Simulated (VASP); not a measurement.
# MnSb with r2SCAN + rVV10: from relaxation to properties, part 9 of 13

Aim: relax MnSb, then compute properties on the relaxed cell. The start is a cell from a database of measured crystal structures.

VASP 6.6.1, plane waves and PAW; the level of theory is named at each step.

Still holding for the runs below: The magnetic order is the lowest of the few collinear ones that converged above; longer or canted patterns were not tried.

So far, moment of the cell, from the last line of the log (μB): step 2 (magnetic start: ferromagnetic) 7.32; step 8 (relaxing cell and atoms (r2SCAN + rVV10)) 7.51; step 9 (single point with fields (r2SCAN + rVV10)) 7.32.

The database entry behind the starting cell differs from later determinations by our own check (a about 0.5 % long), so it need not match the best structure at ambient conditions.

## 11. Total and projected DOS (r2SCAN + rVV10)

Level of this step: r2SCAN with rVV10, spin-polarised from a ferromagnetic start; plane waves and PAW (Mn_pv, Sb) (VASP).

A density of states needs more k-points than a total energy, and tetrahedra (ISMEAR = -5) or a smearing that fits the mesh; LORBIT projects the states on the PAW spheres. The mesh is finer than in the run before.

INCAR

```
SYSTEM = MnSb
PREC = Accurate
ENCUT = 400
EDIFF = 1E-06
NELM = 100
ISMEAR = -5
SIGMA = 0.05
LREAL = .FALSE.
ALGO = Normal
METAGGA = R2SCAN
LUSE_VDW = .TRUE.
IVDW_NL = 2
BPARAM = 11.95
CPARAM = 0.0093
LASPH = .TRUE.
NBANDS = 39
ISPIN = 2
MAGMOM = 3.799 3.799 -0.184 -0.184
LMAXMIX = 4
LORBIT = 11
LWAVE = .FALSE.
LCHARG = .FALSE.
KPAR = 8
NEDOS = 2001
```

POSCAR

```
MnSb
1.0
    4.1275446593      0.0000000000      0.0000000000
   -2.0637723296      3.5745585302      0.0000000000
    0.0000000000      0.0000000000      5.7966836512
Mn Sb
2 2
Direct
    0.0000000000      0.0000000000      0.0000000000
    0.0000000000      0.0000000000      0.5000000000
    0.3333333333      0.6666666667      0.2500000000
    0.6666666667      0.3333333333      0.7500000000
```

KPOINTS

```
Automatic mesh
0
Gamma
11 11 7
0 0 0
```

PAW data sets: Mn_pv and Sb (PBE family, release 64).

Command:

```bash
$ mpirun -np 8 vasp_std
```

Output:

```text
[... set-up lines as in an earlier step ...]
 entering main loop
       N       E                     dE             d eps       ncg     rms          rms(c)
Total rVV10 correction in eV:      1.0035292    45.3024011
Total rVV10 correction in eV:      1.0035292    45.3024011
Total rVV10 correction in eV:      1.0035292    45.3024011
Total rVV10 correction in eV:      1.0035292    45.3024011
Total rVV10 correction in eV:      1.0035292    45.3024011
Total rVV10 correction in eV:      1.0035292    45.3024011
Total rVV10 correction in eV:      1.0035292    45.3024011
Total rVV10 correction in eV:      1.0035292    45.3024011
DAV:   1     0.250560622205E+03    0.25056E+03   -0.16001E+04 10888   0.783E+02
DAV:   2    -0.701518677536E+02   -0.32071E+03   -0.30312E+03 10159   0.266E+02
DAV:   3    -0.878167135666E+02   -0.17665E+02   -0.17364E+02 11768   0.723E+01
DAV:   4    -0.880891432975E+02   -0.27243E+00   -0.27209E+00 11298   0.907E+00
DAV:   5    -0.880956643405E+02   -0.65210E-02   -0.65207E-02 11317   0.143E+00    0.148E+01
Total rVV10 correction in eV:      0.9650810    45.3024040
Total rVV10 correction in eV:      0.9650810    45.3024040
Total rVV10 correction in eV:      0.9650810    45.3024040
Total rVV10 correction in eV:      0.9650810    45.3024040
Total rVV10 correction in eV:      0.9650810    45.3024040
Total rVV10 correction in eV:      0.9650810    45.3024040
Total rVV10 correction in eV:      0.9650810    45.3024040
Total rVV10 correction in eV:      0.9650810    45.3024040
DAV:   6    -0.824568108378E+02    0.56389E+01   -0.18271E+01 11025   0.417E+01    0.191E+01
Total rVV10 correction in eV:      0.9782625    45.3024047
Total rVV10 correction in eV:      0.9782625    45.3024047
Total rVV10 correction in eV:      0.9782625    45.3024047
Total rVV10 correction in eV:      0.9782625    45.3024047
Total rVV10 correction in eV:      0.9782625    45.3024047
Total rVV10 correction in eV:      0.9782625    45.3024047
Total rVV10 correction in eV:      0.9782625    45.3024047
Total rVV10 correction in eV:      0.9782625    45.3024047
DAV:   7    -0.807906007489E+02    0.16662E+01   -0.37298E+00 10964   0.197E+01    0.612E+00
Total rVV10 correction in eV:      0.9772714    45.3024044
Total rVV10 correction in eV:      0.9772714    45.3024044
Total rVV10 correction in eV:      0.9772714    45.3024044
Total rVV10 correction in eV:      0.9772714    45.3024044
Total rVV10 correction in eV:      0.9772714    45.3024044
Total rVV10 correction in eV:      0.9772714    45.3024044
Total rVV10 correction in eV:      0.9772714    45.3024044
Total rVV10 correction in eV:      0.9772714    45.3024044
DAV:   8    -0.809876642780E+02   -0.19706E+00   -0.23841E-01 11433   0.306E+00    0.384E+00
Total rVV10 correction in eV:      0.9764549    45.3024043
Total rVV10 correction in eV:      0.9764549    45.3024043
Total rVV10 correction in eV:      0.9764549    45.3024043
Total rVV10 correction in eV:      0.9764549    45.3024043
Total rVV10 correction in eV:      0.9764549    45.3024043
Total rVV10 correction in eV:      0.9764549    45.3024043
Total rVV10 correction in eV:      0.9764549    45.3024043
Total rVV10 correction in eV:      0.9764549    45.3024043
DAV:   9    -0.809755519481E+02    0.12112E-01   -0.12070E-01 10962   0.229E+00    0.188E+00
Total rVV10 correction in eV:      0.9766005    45.3024042
Total rVV10 correction in eV:      0.9766005    45.3024042
Total rVV10 correction in eV:      0.9766005    45.3024042
Total rVV10 correction in eV:      0.9766005    45.3024042
Total rVV10 correction in eV:      0.9766005    45.3024042
Total rVV10 correction in eV:      0.9766005    45.3024042
Total rVV10 correction in eV:      0.9766005    45.3024042
Total rVV10 correction in eV:      0.9766005    45.3024042
DAV:  10    -0.810102513148E+02   -0.34699E-01   -0.30379E-02 10824   0.126E+00    0.756E-01
Total rVV10 correction in eV:      0.9765654    45.3024043
Total rVV10 correction in eV:      0.9765654    45.3024043
Total rVV10 correction in eV:      0.9765654    45.3024043
Total rVV10 correction in eV:      0.9765654    45.3024043
Total rVV10 correction in eV:      0.9765654    45.3024043
Total rVV10 correction in eV:      0.9765654    45.3024043
Total rVV10 correction in eV:      0.9765654    45.3024043
Total rVV10 correction in eV:      0.9765654    45.3024043
DAV:  11    -0.810146151203E+02   -0.43638E-02   -0.57119E-03 11324   0.519E-01    0.147E-01
Total rVV10 correction in eV:      0.9766489    45.3024043
Total rVV10 correction in eV:      0.9766489    45.3024043
Total rVV10 correction in eV:      0.9766489    45.3024043
Total rVV10 correction in eV:      0.9766489    45.3024043
Total rVV10 correction in eV:      0.9766489    45.3024043
Total rVV10 correction in eV:      0.9766489    45.3024043
Total rVV10 correction in eV:      0.9766489    45.3024043
Total rVV10 correction in eV:      0.9766489    45.3024043
DAV:  12    -0.810150659144E+02   -0.45079E-03   -0.76589E-04 10887   0.139E-01    0.824E-02
Total rVV10 correction in eV:      0.9767382    45.3024043
Total rVV10 correction in eV:      0.9767382    45.3024043
Total rVV10 correction in eV:      0.9767382    45.3024043
Total rVV10 correction in eV:      0.9767382    45.3024043
Total rVV10 correction in eV:      0.9767382    45.3024043
Total rVV10 correction in eV:      0.9767382    45.3024043
Total rVV10 correction in eV:      0.9767382    45.3024043
Total rVV10 correction in eV:      0.9767382    45.3024043
DAV:  13    -0.810150247263E+02    0.41188E-04   -0.52505E-05 11487   0.474E-02    0.319E-02
Total rVV10 correction in eV:      0.9767909    45.3024043
Total rVV10 correction in eV:      0.9767909    45.3024043
Total rVV10 correction in eV:      0.9767909    45.3024043
Total rVV10 correction in eV:      0.9767909    45.3024043
Total rVV10 correction in eV:      0.9767909    45.3024043
Total rVV10 correction in eV:      0.9767909    45.3024043
Total rVV10 correction in eV:      0.9767909    45.3024043
Total rVV10 correction in eV:      0.9767909    45.3024043
DAV:  14    -0.810150500142E+02   -0.25288E-04   -0.20742E-05 11071   0.230E-02    0.181E-02
Total rVV10 correction in eV:      0.9768133    45.3024043
Total rVV10 correction in eV:      0.9768133    45.3024043
Total rVV10 correction in eV:      0.9768133    45.3024043
Total rVV10 correction in eV:      0.9768133    45.3024043
Total rVV10 correction in eV:      0.9768133    45.3024043
Total rVV10 correction in eV:      0.9768133    45.3024043
Total rVV10 correction in eV:      0.9768133    45.3024043
Total rVV10 correction in eV:      0.9768133    45.3024043
DAV:  15    -0.810150528242E+02   -0.28099E-05   -0.33962E-06 10774   0.105E-02    0.996E-03
Total rVV10 correction in eV:      0.9768222    45.3024043
Total rVV10 correction in eV:      0.9768222    45.3024043
Total rVV10 correction in eV:      0.9768222    45.3024043
Total rVV10 correction in eV:      0.9768222    45.3024043
Total rVV10 correction in eV:      0.9768222    45.3024043
Total rVV10 correction in eV:      0.9768222    45.3024043
Total rVV10 correction in eV:      0.9768222    45.3024043
Total rVV10 correction in eV:      0.9768222    45.3024043
DAV:  16    -0.810150601159E+02   -0.72917E-05   -0.44148E-07  6299   0.452E-03    0.603E-03
Total rVV10 correction in eV:      0.9768346    45.3024043
Total rVV10 correction in eV:      0.9768346    45.3024043
Total rVV10 correction in eV:      0.9768346    45.3024043
Total rVV10 correction in eV:      0.9768346    45.3024043
Total rVV10 correction in eV:      0.9768346    45.3024043
Total rVV10 correction in eV:      0.9768346    45.3024043
Total rVV10 correction in eV:      0.9768346    45.3024043
Total rVV10 correction in eV:      0.9768346    45.3024043
DAV:  17    -0.810150652106E+02   -0.50947E-05   -0.41785E-07  6119   0.331E-03    0.153E-03
Total rVV10 correction in eV:      0.9768363    45.3024043
Total rVV10 correction in eV:      0.9768363    45.3024043
Total rVV10 correction in eV:      0.9768363    45.3024043
Total rVV10 correction in eV:      0.9768363    45.3024043
Total rVV10 correction in eV:      0.9768363    45.3024043
Total rVV10 correction in eV:      0.9768363    45.3024043
Total rVV10 correction in eV:      0.9768363    45.3024043
Total rVV10 correction in eV:      0.9768363    45.3024043
DAV:  18    -0.810150664039E+02   -0.11933E-05   -0.59413E-08  5489   0.144E-03    0.461E-04
Total rVV10 correction in eV:      0.9768362    45.3024043
Total rVV10 correction in eV:      0.9768362    45.3024043
Total rVV10 correction in eV:      0.9768362    45.3024043
Total rVV10 correction in eV:      0.9768362    45.3024043
Total rVV10 correction in eV:      0.9768362    45.3024043
Total rVV10 correction in eV:      0.9768362    45.3024043
Total rVV10 correction in eV:      0.9768362    45.3024043
Total rVV10 correction in eV:      0.9768362    45.3024043
DAV:  19    -0.810150663448E+02    0.59092E-07   -0.91884E-09  5384   0.612E-04
Total rVV10 correction in eV:      0.9768353    45.3024043
Total rVV10 correction in eV:      0.9768353    45.3024043
Total rVV10 correction in eV:      0.9768353    45.3024043
Total rVV10 correction in eV:      0.9768353    45.3024043
Total rVV10 correction in eV:      0.9768353    45.3024043
Total rVV10 correction in eV:      0.9768353    45.3024043
Total rVV10 correction in eV:      0.9768353    45.3024043
Total rVV10 correction in eV:      0.9768353    45.3024043
Total rVV10 correction in eV:      0.9768359    45.3024043
Total rVV10 correction in eV:      0.9768359    45.3024043
Total rVV10 correction in eV:      0.9768359    45.3024043
Total rVV10 correction in eV:      0.9768359    45.3024043
Total rVV10 correction in eV:      0.9768359    45.3024043
Total rVV10 correction in eV:      0.9768359    45.3024043
Total rVV10 correction in eV:      0.9768359    45.3024043
Total rVV10 correction in eV:      0.9768359    45.3024043
   1 F= -.81015066E+02 E0= -.81015066E+02  d E =0.000000E+00  mag=     7.4188
 -----------------------------------------------------------------------------
|                                                                             |
|           W    W    AA    RRRRR   N    N  II  N    N   GGGG   !!!           |
|           W    W   A  A   R    R  NN   N  II  NN   N  G    G  !!!           |
|           W    W  A    A  R    R  N N  N  II  N N  N  G       !!!           |
|           W WW W  AAAAAA  RRRRR   N  N N  II  N  N N  G  GGG   !            |
|           WW  WW  A    A  R   R   N   NN  II  N   NN  G    G                |
|           W    W  A    A  R    R  N    N  II  N    N   GGGG   !!!           |
|                                                                             |
|     Tetrahedron method does not include variations of the Fermi             |
|     occupations, so forces and stress will be inaccurate. We suggest        |
|     using a different smearing scheme ISMEAR = 1 or 2 for metals in         |
|     relaxations.                                                            |
|                                                                             |
 -----------------------------------------------------------------------------
```

It took 4.5 min on 8 MPI ranks of Intel Xeon Platinum 8175M at 2.50GHz (Skylake/Cascade Lake), shared host; peak memory 4 GiB.

OUTCAR, selected parts (step 11):

```text
   k-points           NKPTS =     64   k-points in BZ     NKDIM =     64   number of bands    NBANDS=     39

   NELECT =      36.0000    total number of electrons

 E-fermi :   7.8710

 spin component 1
 k-point     1 :       0.0000    0.0000    0.0000
  band No.  band energies     occupation
    ...
     15       4.2882      1.00000
     16       4.2884      1.00000
     17       4.9607      1.00000
     18       4.9608      1.00000
     19       6.3001      1.00000
     20       8.2791      0.16129
     21       8.2791      0.00000
     22       9.8772      0.00000
     23       9.8772      0.00000
     24      10.5699      0.00000
    ...

 k-point     2 :       0.0909    0.0000    0.0000
  band No.  band energies     occupation
    ...
     16       4.3077      1.00000
     17       4.9440      1.00000
     18       4.9601      1.00000
     19       6.2813      1.00000
     20       7.4633      1.00008
     21       7.9210      0.46643
     22       9.3422      0.00000
     23      10.1051      0.00000
     24      10.5239      0.00000
     25      11.8257      0.00000
    ...

  Total       -0.1516966     -0.1516966     -0.3338933     -0.0000000     -0.0000000      0.0000000
  in kB       -2.8417951     -2.8417951     -6.2549595     -0.0000000     -0.0000000      0.0000000
  external PRESSURE =      -3.9795166 kB  Pullay stress =       0.0000000 kB

 POSITION                                       TOTAL-FORCE (eV/Angst)
 -----------------------------------------------------------------------------------
      0.00000      0.00000      0.00000        -0.000000      0.000000      0.000000
      0.00000      0.00000      2.89834        -0.000000      0.000000      0.000000
     -0.00000      2.38304      1.44917        -0.000000      0.000000     -0.000000
      2.06377      1.19152      4.34751         0.000000      0.000000     -0.000000
 -----------------------------------------------------------------------------------
    total drift:                               -0.000000      0.000000     -0.000000

  FREE ENERGIE OF THE ION-ELECTRON SYSTEM (eV)
  ---------------------------------------------------
  free  energy   TOTEN  =       -81.0150663448 eV

  energy  without entropy=      -81.0150663448  energy(sigma->0) =      -81.01506634

 magnetization (x)
# of ion       s       p       d       tot
------------------------------------------
    1        0.044   0.035   3.749   3.828
    2        0.044   0.035   3.749   3.828
    3        0.015  -0.197   0.005  -0.178
    4        0.015  -0.197   0.005  -0.178
--------------------------------------------------
tot          0.117  -0.325   7.508   7.300

[... 7 parts as in an earlier step ...]

[... 14 further parts left out ...]
```

With tetrahedra the forces and stress of a metal are not exact derivatives of the energy.

This step gave:

* SCF cycles: 19
* irreducible k-points: 64
* free energy (TOTEN): -81.0151 eV
* Fermi energy: 7.871 eV
* pressure: -0.3980 GPa
* moment of the cell, from the last line of the log: 7.419 μB
* DOS at the Fermi level, one point of the energy grid: 1.551 states/eV/cell

The density of states has structure finer than the step of the table below, so its rows give means over 0.5 eV, whole bins alone (the curve runs from -12.0 to 4.75 eV). Peaks (eV: height): total up -4.26: 5.14, -3.96: 7.34, -3.72: 6.90, -3.49: 8.47; total down 1.29: 7.12, 1.44: 8.30, 2.13: 5.65, 2.60: 3.49; Mn d up -3.96: 5.51, -3.72: 5.19, -3.49: 7.11, -3.03: 4.31; Mn d down 1.29: 5.58, 1.44: 6.41, 2.13: 4.88, 2.60: 2.53; Sb p up -4.50: 0.337, -4.26: 0.361, -3.96: 0.376, 2.13: 0.349.

States under -12.0 eV and over 4.8 eV are left out. Table of density of states by energy, zero at the Fermi level; means over each step; 7 of 12 lines; values in states/eV/cell:

```
energy (eV)  total up  total down  Mn d up  Mn d down  Sb p up  Sb p down  Mn p up
      -11.5     0.261       0.338   3.4e-4     4.9e-4  0.00187    0.00269  0.00213
      -11.0     0.380       0.458  0.00187    0.00181  0.00367    0.00443  0.00503
      -10.5     0.556       0.785  0.00647    0.00624  0.00573    0.00659   0.0104
      -10.0     0.958        1.13   0.0233     0.0221  0.00687    0.00567   0.0218
       -9.5      1.40        1.08   0.0811     0.0313  0.00572    0.00403   0.0241
       -9.0     0.348      0.0115   0.0194     2.7e-4   9.4e-4     1.0e-5  0.00759
       -8.5         0           0        0          0        0          0        0
       -8.0         0           0        0          0        0          0        0
       -7.5         0           0        0          0        0          0        0
       -7.0         0           0        0          0        0          0        0
       -6.5    9.4e-5           0   9.0e-6          0   1.4e-5          0        0
       -6.0     0.665      0.0165    0.103     4.4e-4    0.109    0.00372   0.0107
       -5.5      1.41       0.797    0.318     0.0269    0.234      0.177   0.0300
       -5.0      1.44        1.08    0.576     0.0450    0.194      0.258   0.0247
       -4.5      3.01       0.800     1.87     0.0475    0.264      0.195   0.0323
       -4.0      4.58       0.911     3.33     0.0646    0.256      0.225   0.0518
       -3.5      6.65       0.909     5.40     0.0780    0.185      0.233   0.0677
       -3.0      3.59        1.35     2.97      0.156    0.102      0.359   0.0368
       -2.5      1.28        1.90    0.776      0.354    0.115      0.516   0.0425
       -2.0      1.33        1.71    0.687      0.421    0.163      0.443   0.0558
       -1.5      1.15        1.79    0.541      0.574    0.159      0.427   0.0456
       -1.0     0.867       0.515    0.316      0.192    0.148      0.102   0.0438
       -0.5      1.00       0.409    0.316      0.218    0.194     0.0347   0.0520
        0.0     0.742       0.812    0.197      0.517    0.164     0.0370   0.0435
        0.5      1.02        1.01    0.248      0.702    0.238     0.0225   0.0547
        1.0     0.848        2.85    0.187       2.15    0.221     0.0359   0.0433
        1.5     0.893        4.74    0.185       3.72    0.260     0.0652   0.0378
        2.0     0.977        3.44    0.189       2.82    0.320     0.0902   0.0305
        2.5     0.562        2.60   0.0950       1.92    0.192      0.146   0.0141
        3.0     0.139        1.73   0.0130       1.12   0.0129      0.166  0.00676
        3.5     0.558        1.65   0.0473      0.941   0.0442      0.232   0.0241
        4.0     0.976       0.862   0.0771      0.447   0.0933      0.161   0.0502
        4.5      1.09       0.338   0.0749     0.0957    0.115     0.0296   0.0620
```

The finer mesh and the other smearing move the Fermi level by -0.03 eV from the 8×8×5 run, a small shift, which tests the Fermi level alone. Of the states within 0.3 eV of the Fermi level, the largest shares in the PAW spheres are Mn d 46 % and Sb p 13 %. The rest lies in smaller channels or between the spheres.

(Part 9 of 13 ends here.)

[Lines on the potential files, build, host, timing and source positions are cut from VASP's logs without a mark.]

[Logs are printed without paths, hosts, clocks, repeated set-up lines and the standing remarks that a program may print on its own settings, such as how far it seeks lower states.]

[Hosts, paths, dates, database ids (printed as entryN), source tags and the programs' standing remarks are cut or masked in the printed files.]

[A measured line is paired with the nearest computed mode of its activity, which favours agreement.]

[In band tables of VASP the shares of atoms and orbitals are scaled to a sum of 1 inside the atoms' spheres.]
